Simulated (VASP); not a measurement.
**VSe2: input slips in a relaxation and what they do**

Some relaxations of VSe2 get a fault in the input on purpose. Which of them show, and how? The starting structure is a cell with measured lattice constants from the literature and the atomic positions of a computed structure of the Materials Project. The first relaxation on each setting starts from this cell expanded by 3 % in volume.

Program: VASP 6.6.1. Level of theory: Kohn-Sham DFT with plane waves and PAW; PBEsol. Results are calculated unless marked as measured.

## 1. The starting structure

Symmetry: P-3m1, No. 164, trigonal system. Conventional cell: a = 3.356 Å, b = 3.356 Å, c = 6.104 Å, α = 90.00°, β = 90.00°, γ = 120.00°. Nearest to Se lie 3 V at 2.43 Å. Nearest to V lie 6 Se at 2.43 Å. Farther neighbours and most contacts between anions are not listed.

## 2. Reference relaxation

This run starts from the cell of an earlier relaxation, which isn't shown; the restart sets up the plane waves anew.

File INCAR:

```
SYSTEM = VSe2
PREC = Accurate
ENCUT = 450
EDIFF = 1E-06
NELM = 100
ISMEAR = 0
SIGMA = 0.05
LREAL = .FALSE.
ALGO = Normal
GGA = PS
NBANDS = 34
ISPIN = 2
MAGMOM = 0 0 0 0 2 -2
LASPH = .TRUE.
LMAXMIX = 4
LORBIT = 11
LWAVE = .FALSE.
LCHARG = .FALSE.
KPAR = 8
IBRION = 2
NSW = 50
ISIF = 3
EDIFFG = -0.006
```

File POSCAR:

```
VSe2
1.0
    3.2770884542      0.0000000000      0.0000000000
   -1.6385442271      2.8380418518      0.0000000000
    0.0000000000      0.0000000000     12.3391128897
Se V
4 2
Direct
    0.3333333333      0.6666666667      0.1274645303
    0.3333333333      0.6666666667      0.6274645303
    0.6666666667      0.3333333333      0.3725354697
    0.6666666667      0.3333333333      0.8725354697
    0.0000000000      0.0000000000      0.0000000000
    0.0000000000      0.0000000000      0.5000000000
```

File KPOINTS:

```
Automatic mesh
0
Gamma
9 9 4
0 0 0
```

PAW data sets: Se and V_sv (PBE family, release 64).

The run is started by

```sh
mpirun -np 8 vasp_std
```

Output:

```text
[banner, memory and clock lines left out]
running    8 mpi-ranks, on    1 nodes
 distrk:  each k-point on    1 cores,    8 groups
 distr:  one band on    1 cores,    1 groups

 POSCAR found type information on POSCAR SeV
 POSCAR found :  2 types and       6 ions
|                                                                             |
|           W    W    AA    RRRRR   N    N  II  N    N   GGGG   !!!           |
|           W    W   A  A   R    R  NN   N  II  NN   N  G    G  !!!           |
|           W    W  A    A  R    R  N N  N  II  N N  N  G       !!!           |
|           W WW W  AAAAAA  RRRRR   N  N N  II  N  N N  G  GGG   !            |
|           WW  WW  A    A  R   R   N   NN  II  N   NN  G    G                |
|           W    W  A    A  R    R  N    N  II  N    N   GGGG   !!!           |
|                                                                             |
|     For optimal performance we recommend to set                             |
|       NCORE = 2 up to number-of-cores-per-socket                            |
|     NCORE specifies how many cores store one orbital (NPAR=cpu/NCORE).      |
|     This setting can greatly improve the performance of VASP for DFT.       |
|     The default, NCORE=1 might be grossly inefficient on modern             |
|     multi-core architectures or massively parallel machines. Do your        |
|     Unfortunately you need to use the default for GW and RPA                |
|     calculations (for HF NCORE is supported but not extensively tested      |
|     yet).                                                                   |
|                                                                             |

|                                                                             |
|               ----> ADVICE to this user running VASP <----                  |
|                                                                             |
|     You enforced a specific xc type in the INCAR file but a different       |
|     [... a line on the potential file left out ...]
|     I HOPE YOU KNOW WHAT YOU ARE DOING!                                     |
|                                                                             |

 LDA part: xc-table for (Slater+PW92), standard interpolation
 POSCAR, INCAR and KPOINTS ok, starting setup
 FFT: planning ... GRIDC
 FFT: planning ... GRID_SOFT
 FFT: planning ... GRID
 WAVECAR not read
 entering main loop
       N       E                     dE             d eps       ncg     rms          rms(c)
DAV:   1     0.464517950952E+03    0.46452E+03   -0.23448E+04  6544   0.128E+03
DAV:   2    -0.456658289656E+01   -0.46908E+03   -0.45019E+03  6412   0.377E+02
DAV:   3    -0.425387672223E+02   -0.37972E+02   -0.36310E+02  7446   0.973E+01
DAV:   4    -0.436327048413E+02   -0.10939E+01   -0.10873E+01  6782   0.149E+01
DAV:   5    -0.436446174326E+02   -0.11913E-01   -0.11904E-01  6852   0.182E+00    0.322E+01
DAV:   6    -0.480892895051E+02   -0.44447E+01   -0.41420E+01  6548   0.575E+01    0.325E+01
DAV:   7    -0.419902252920E+02    0.60991E+01   -0.78662E+01  6946   0.734E+01    0.177E+01
DAV:   8    -0.397115020445E+02    0.22787E+01   -0.79826E+00  6046   0.159E+01    0.957E+00
DAV:   9    -0.390667902276E+02    0.64471E+00   -0.89979E-01  6744   0.741E+00    0.312E+00
DAV:  10    -0.390169033387E+02    0.49887E-01   -0.27838E-01  6302   0.382E+00    0.101E+00
DAV:  11    -0.390278446759E+02   -0.10941E-01   -0.25589E-02  6038   0.982E-01    0.354E-01
DAV:  12    -0.390306968756E+02   -0.28522E-02   -0.55175E-03  6270   0.493E-01    0.289E-01
DAV:  13    -0.390304813611E+02    0.21551E-03   -0.14889E-03  5936   0.291E-01    0.138E-01
DAV:  14    -0.390309404320E+02   -0.45907E-03   -0.12609E-03  6668   0.170E-01    0.116E-01
DAV:  15    -0.390311308845E+02   -0.19045E-03   -0.51995E-04  6126   0.149E-01    0.966E-02
DAV:  16    -0.390312501167E+02   -0.11923E-03   -0.43706E-04  6868   0.843E-02    0.492E-02
DAV:  17    -0.390313091076E+02   -0.58991E-04   -0.39655E-04  6736   0.660E-02    0.237E-02
DAV:  18    -0.390313142583E+02   -0.51507E-05   -0.40792E-05  5292   0.397E-02    0.144E-02
DAV:  19    -0.390313131602E+02    0.10981E-05   -0.26215E-06  5166   0.113E-02    0.506E-03
DAV:  20    -0.390313131486E+02    0.11615E-07   -0.74475E-07  2924   0.449E-03
   1 F= -.39031313E+02 E0= -.39028776E+02  d E =-.390313E+02  mag=     0.0000
[...]
2 F= -.39031357E+02 E0= -.39028836E+02  d E =-.435950E-04  mag=     0.0000
[...]
3 F= -.39031356E+02 E0= -.39028839E+02  d E =-.430770E-04  mag=     0.0000
[...]
4 F= -.39031360E+02 E0= -.39028846E+02  d E =-.375298E-05  mag=    -0.0000
[...]
5 F= -.39031360E+02 E0= -.39028846E+02  d E =-.370085E-05  mag=     0.0000
 curvature:  -0.31 expect dE=-0.591E-05 dE for cont linesearch -0.101E-09
 trial: gam= 0.84415 g(F)=  0.974E-05 g(S)=  0.933E-05 ort =-0.651E-07 (trialstep = 0.443E+00)
 search vector abs. value=  0.282E-04
 bond charge predicted
       N       E                     dE             d eps       ncg     rms          rms(c)
DAV:   1    -0.390313663160E+02   -0.63368E-05   -0.23910E-04  5848   0.966E-02    0.169E-02
DAV:   2    -0.390313682465E+02   -0.19305E-05   -0.24130E-05  6580   0.373E-02    0.146E-02
DAV:   3    -0.390313655337E+02    0.27127E-05   -0.12053E-05  6604   0.332E-02    0.112E-02
DAV:   4    -0.390313649957E+02    0.53806E-06   -0.97734E-07  3204   0.796E-03
   6 F= -.39031365E+02 E0= -.39028853E+02  d E =-.506920E-05  mag=     0.0000
 trial-energy change:   -0.000005  1 .order   -0.000006   -0.000008   -0.000004
 step:   0.7779(harm=  0.7779)  dis= 0.00043  next Energy=   -39.031367 (dE=-0.740E-05)
 reached required accuracy - stopping structural energy minimisation
```

The job ended after 71 s (8 MPI ranks of Intel Xeon 6975P-C (Granite Rapids), shared host; peak memory 3.2 GiB).

Lines that name or quote the potential files are left out of all logs, and their timing lines are given in words.

Parts of OUTCAR (step 2):

```text
ion  position               nearest neighbor table
   1  0.333  0.667  0.127-   5 2.46   5 2.46   5 2.46
   2  0.333  0.667  0.627-   6 2.46   6 2.46   6 2.46
   3  0.667  0.333  0.373-   6 2.46   6 2.46   6 2.46
   4  0.667  0.333  0.873-   5 2.46   5 2.46   5 2.46
   5  0.000  0.000  0.000-   1 2.46   4 2.46   4 2.46   1 2.46   4 2.46   1 2.46
   6  0.000  0.000  0.500-   2 2.46   3 2.46   3 2.46   2 2.46   3 2.46   2 2.46

  LATTYP: Found a hexagonal cell.
 ALAT       =     3.2770884542
 C/A-ratio  =     3.7652669625

 Subroutine GETGRP returns: Found 12 space group operations
 (whereof 12 operations were pure point group operations)

The static configuration has the point symmetry D_3d.

 Found     43 irreducible k-points:

   k-points           NKPTS =     43   k-points in BZ     NKDIM =     43   number of bands    NBANDS=     34

   dimension x,y,z NGX =    24 NGY =   24 NGZ =   90
   dimension x,y,z NGXF=    48 NGYF=   48 NGZF=  180

   ENCUT  =  450.0 eV  33.07 Ry    5.75 a.u.   5.67  5.67 21.34*2*pi/ulx,y,z

   NELECT =      50.0000    total number of electrons

 k-points in reciprocal lattice and weights: Automatic mesh
   0.00000000  0.00000000  0.00000000       0.003
   0.11111111  0.00000000  0.00000000       0.019
   0.22222222  0.00000000  0.00000000       0.019
   0.33333333  0.00000000  0.00000000       0.019
   0.44444444  0.00000000  0.00000000       0.019
   0.11111111  0.11111111  0.00000000       0.019
   0.22222222  0.11111111  0.00000000       0.037
   0.33333333  0.11111111  0.00000000       0.037
   0.44444444  0.11111111  0.00000000       0.019
[...]
0.33333333  0.22222222  0.50000000       0.037
   0.33333333  0.33333333  0.50000000       0.006

 average (electrostatic) potential at core
       1 -52.4693       2 -52.4693       3 -52.4693       4 -52.4693       5 -74.8796
       6 -74.8796

 E-fermi :   5.8881

 spin component 1
 k-point     1 :       0.0000    0.0000    0.0000
  band No.  band energies     occupation
    ...
     19       3.6197      1.00000
     20       5.2701      1.00000
     21       5.4279      1.00000
     22       5.5500      1.00000
     23       5.5500      1.00000
     24       5.9288      0.12486
     25       5.9288      0.12486
     26       6.3564      0.00000
     27       6.7365      0.00000
     28       6.7365      0.00000
    ...

 k-point     2 :       0.1111    0.0000    0.0000
  band No.  band energies     occupation
    ...
     21       4.9566      1.00000
     22       5.2346      1.00000
     23       5.3800      1.00000
     24       5.5027      1.00000
     25       5.5131      1.00000
     26       5.9999      0.00078
     27       6.5988      0.00000
     28       6.9783      0.00000
     29       7.0892      0.00000
     30       7.1067      0.00000
    ...

 k-point     3 :       0.2222    0.0000    0.0000
  band No.  band energies     occupation
    ...
     22       4.8296      1.00000
     23       4.9020      1.00000
     24       5.0147      1.00000
     25       5.3160      1.00000
     26       5.7217      1.00000
     27       6.5640      0.00000
     28       6.9653      0.00000
     29       7.1736      0.00000
     30       7.2058      0.00000
     31       7.8712      0.00000
    ...

 k-point     4 :       0.3333    0.0000    0.0000
  band No.  band energies     occupation
    ...
     22       3.8286      1.00000
     23       4.7101      1.00000
     24       4.9112      1.00000
     25       5.0841      1.00000
     26       5.3745      1.00000
     27       6.7282      0.00000
     28       6.7975      0.00000
     29       7.0523      0.00000
     30       7.1495      0.00000
     31       8.3707      0.00000
    ...

 k-point     5 :       0.4444    0.0000    0.0000
  band No.  band energies     occupation
    ...
     22       3.9610      1.00000
     23       4.6993      1.00000
     24       4.8057      1.00000
     25       5.0222      1.00000
     26       5.2236      1.00000
     27       6.5545      0.00000
     28       6.9304      0.00000
     29       6.9794      0.00000
     30       7.3561      0.00000
     31       8.6688      0.00000
    ...

 k-point     6 :       0.1111    0.1111    0.0000
  band No.  band energies     occupation
    ...
     21       4.0081      1.00000
     22       4.4247      1.00000
     23       4.6528      1.00000
     24       5.3073      1.00000
     25       5.5090      1.00000
     26       6.0056      0.00044
     27       6.6544      0.00000
     28       6.8523      0.00000
     29       7.0178      0.00000
     30       7.3138      0.00000
    ...

  Total        0.0200652      0.0200652      0.0299804     -0.0000000      0.0000000      0.0000000
  in kB        0.2804358      0.2804358      0.4190122     -0.0000000      0.0000000      0.0000000
  external PRESSURE =       0.3266279 kB  Pullay stress =       0.0000000 kB

  energy-cutoff  :      450.00
  volume of cell :      114.64
      direct lattice vectors                 reciprocal lattice vectors
     3.275127321  0.000000000  0.000000000     0.305331641  0.176283305 -0.000000000
    -1.637563660  2.836343460 -0.000000000    -0.000000000  0.352566610  0.000000000
     0.000000000  0.000000000 12.340541739    -0.000000000  0.000000000  0.081033720

 POSITION                                       TOTAL-FORCE (eV/Angst)
 -----------------------------------------------------------------------------------
     -0.00000      1.89090      1.57373         0.000000     -0.000000      0.002357
     -0.00000      1.89090      7.74400         0.000000     -0.000000      0.002357
      1.63756      0.94545      4.59654        -0.000000      0.000000     -0.002357
      1.63756      0.94545     10.76681        -0.000000      0.000000     -0.002357
      0.00000      0.00000      0.00000         0.000000     -0.000000     -0.000000
      0.00000      0.00000      6.17027         0.000000      0.000000     -0.000000
 -----------------------------------------------------------------------------------
    total drift:                               -0.000000     -0.000000      0.000000

  FREE ENERGIE OF THE ION-ELECTRON SYSTEM (eV)
  ---------------------------------------------------
  free  energy   TOTEN  =       -39.0313649957 eV

  energy  without entropy=      -39.0263409451  energy(sigma->0) =      -39.02885297

 reached required accuracy - stopping structural energy minimisation

 total charge
# of ion       s       p       d       tot
------------------------------------------
    1        1.484   2.313   0.058   3.854
    2        1.484   2.313   0.058   3.854
    3        1.484   2.313   0.058   3.854
    4        1.484   2.313   0.058   3.854
    5        2.247   6.230   3.085  11.561
    6        2.247   6.230   3.085  11.561
--------------------------------------------------
tot         10.429  21.710   6.399  38.538

 magnetization (x)
# of ion       s       p       d       tot
------------------------------------------
    1       -0.001  -0.019   0.002  -0.017
    2        0.001   0.019  -0.002   0.017
    3        0.001   0.019  -0.002   0.017
    4       -0.001  -0.019   0.002  -0.017
    5        0.005   0.003   0.379   0.388
    6       -0.005  -0.003  -0.379  -0.388
--------------------------------------------------
tot          0.000   0.000   0.000   0.000

[... 1 further part left out ...]
```

CONTCAR:

```
VSe2
   1.00000000000000
     3.2751273207882776    0.0000000000000000    0.0000000000000000
    -1.6375636603941388    2.8363434604452125   -0.0000000000000000
     0.0000000000000000    0.0000000000000000   12.3405417392654648
  Se              V
     4     2
Direct
     0.3333333332999970    0.6666666667000030    0.1275254062832273
     0.3333333332999970    0.6666666667000030    0.6275254062832274
     0.6666666667000030    0.3333333332999970    0.3724745937167726
     0.6666666667000030    0.3333333332999970    0.8724745937167726
     0.0000000000000000    0.0000000000000000    0.0000000000000000
     0.0000000000000000    0.0000000000000000    0.5000000000000000
```

The PAW data sets were made with PBE, which is usual practice but a small mismatch for other functionals. The run keeps the 12 symmetry operations of its start, so it cannot find a distortion of lower symmetry.

The reference relaxation ends at 19.106 Å³ an atom. Pressures at 0.985 and 1.015 times this volume, from two more relaxations that aren't shown, give a bulk modulus of 28.2 GPa.

## 3. Relaxation with a k mesh far too coarse

A slip made on purpose: a k mesh far too coarse. Against step 2 the input has a 1×1×1 mesh (also changed: NELM, NCORE and KPAR).

INCAR, as its differences from that of step 2:

```diff
@@ -4,3 +4,3 @@
 EDIFF = 1E-06
-NELM = 100
+NELM = 60
 ISMEAR = 0
@@ -18,3 +18,3 @@
 LCHARG = .FALSE.
-KPAR = 8
+NCORE = 8
 IBRION = 2
```

File POSCAR:

```
VSe2
1.0
    3.3892297723      0.0000000000      0.0000000000
   -1.6946148862      2.9351590821      0.0000000000
    0.0000000000      0.0000000000     12.3288791485
Se V
4 2
Direct
    0.3333333333      0.6666666667      0.1206354700
    0.3333333333      0.6666666667      0.6206354700
    0.6666666667      0.3333333333      0.3793645300
    0.6666666667      0.3333333333      0.8793645300
    0.0000000000      0.0000000000      0.0000000000
    0.0000000000      0.0000000000      0.5000000000
```

File KPOINTS:

```
Automatic mesh
0
Gamma
1 1 1
0 0 0
```

The run is started by

```sh
mpirun -np 8 vasp_std
```

Output:

```text
[banner, memory and clock lines left out]
running    8 mpi-ranks, on    1 nodes
[...]
[... a notice as in an earlier step ...]

 [... a notice as in an earlier step ...]

 LDA part: xc-table for (Slater+PW92), standard interpolation
 POSCAR, INCAR and KPOINTS ok, starting setup
[...]
entering main loop
       N       E                     dE             d eps       ncg     rms          rms(c)
DAV:   1     0.513981427905E+03    0.51398E+03   -0.23702E+04   152   0.126E+03
DAV:   2     0.189782974044E+02   -0.49500E+03   -0.47958E+03   154   0.390E+02
DAV:   3    -0.172358201394E+02   -0.36214E+02   -0.32438E+02   166   0.931E+01
DAV:   4    -0.187574660684E+02   -0.15216E+01   -0.15080E+01   166   0.173E+01
[...]
DAV:  47    -0.155423742950E+02    0.52041E-05   -0.41325E-06   120   0.186E-02    0.396E-02
DAV:  48    -0.155423761906E+02   -0.18956E-05   -0.46065E-07   100   0.471E-03    0.363E-02
DAV:  49    -0.155423763801E+02   -0.18949E-06   -0.30829E-06   120   0.126E-02
   1 F= -.15542376E+02 E0= -.15507708E+02  d E =-.155424E+02  mag=    -0.0000
[...]
|     The electronic self-consistency was not achieved in the given           |
[... from here on, the cycles between the ionic steps are left out ...]
   2 F= -.23792138E+02 E0= -.23792138E+02  d E =-.824976E+01  mag=    -0.0000
   5 F= -.26303714E+02 E0= -.26303714E+02  d E =-.250488E+01  mag=    -0.0000
   9 F= -.28645138E+02 E0= -.28643202E+02  d E =-.184178E+01  mag=     0.0000
  13 F= -.31631550E+02 E0= -.31631550E+02  d E =-.298641E+01  mag=    -0.0000
  17 F= -.40045627E+02 E0= -.40045627E+02  d E =-.114005E+02  mag=    -0.0000
  21 F= -.42138477E+02 E0= -.42138477E+02  d E =-.859802E+00  mag=     0.0000
  25 F= -.44458050E+02 E0= -.44458050E+02  d E =-.166994E+01  mag=    -0.0000
  29 F= -.44600270E+02 E0= -.44600270E+02  d E =-.369540E-01  mag=    -0.0000
  33 F= -.44732531E+02 E0= -.44732531E+02  d E =-.626726E-01  mag=    -0.0000
  37 F= -.44787719E+02 E0= -.44787719E+02  d E =-.104433E-01  mag=    -0.0000
  41 F= -.44798364E+02 E0= -.44798364E+02  d E =-.408489E-02  mag=    -0.0000
  45 F= -.44803757E+02 E0= -.44803757E+02  d E =-.241020E-02  mag=    -0.0000
  49 F= -.44806075E+02 E0= -.44806075E+02  d E =-.832883E-03  mag=     0.0000
  50 F= -.44806411E+02 E0= -.44806411E+02  d E =-.116908E-02  mag=     0.0000
[...]
```

The job ended after 1.8 min (8 MPI ranks; peak memory 0.99 GiB).

From OUTCAR (step 3):

```text
  Total       -0.2380710     -0.2380710      0.3218953      0.0000000     -0.0000000     -0.0000000
  in kB       -4.8063125     -4.8063125      6.4986036      0.0000000     -0.0000000     -0.0000000
  external PRESSURE =      -1.0380071 kB  Pullay stress =       0.0000000 kB

 POSITION                                       TOTAL-FORCE (eV/Angst)
 -----------------------------------------------------------------------------------
     -0.00000      2.52479      1.15121         0.000000      0.000000      0.036748
     -0.00000      2.52479      3.54712         0.000000     -0.000000      0.036748
      2.18654      1.26240      1.24470        -0.000000     -0.000000     -0.036748
      2.18654      1.26240      3.64062        -0.000000     -0.000000     -0.036748
      0.00000      0.00000      0.00000        -0.000000      0.000000     -0.000000
     -0.00000     -0.00000      2.39591        -0.000000      0.000000     -0.000000
 -----------------------------------------------------------------------------------
    total drift:                               -0.000000      0.000000      0.000000

  FREE ENERGIE OF THE ION-ELECTRON SYSTEM (eV)
  ---------------------------------------------------
  free  energy   TOTEN  =       -44.8064108674 eV

  energy  without entropy=      -44.8064108674  energy(sigma->0) =      -44.80641087

 magnetization (x)
# of ion       s       p       d       tot
------------------------------------------
    1        0.000  -0.000   0.000   0.000
    2       -0.000   0.000  -0.000  -0.000
    3       -0.000   0.000  -0.000  -0.000
    4        0.000  -0.000   0.000   0.000
    5        0.000   0.000  -0.000   0.000
    6       -0.000  -0.000   0.000  -0.000
--------------------------------------------------
tot          0.000   0.000   0.000   0.000

[... 3 further parts left out ...]
[key lines of the parts left out:]
E-fermi :  10.5498
```

Logs of long relaxations may skip ionic steps without a mark.

The relaxation used up its 50 ionic steps (NSW) before forces and stress met EDIFFG.

(Continued in part 2 of 2.)

[Lines on the potential files, build, host, timing and source positions are cut from VASP's logs without a mark.]

[Logs are printed without paths, hosts, clocks, repeated set-up lines and the standing remarks that a program may print on its own settings, such as how far it seeks lower states.]

[Hosts, paths, dates, database ids (printed as entryN), source tags and the programs' standing remarks are cut or masked in the printed files.]
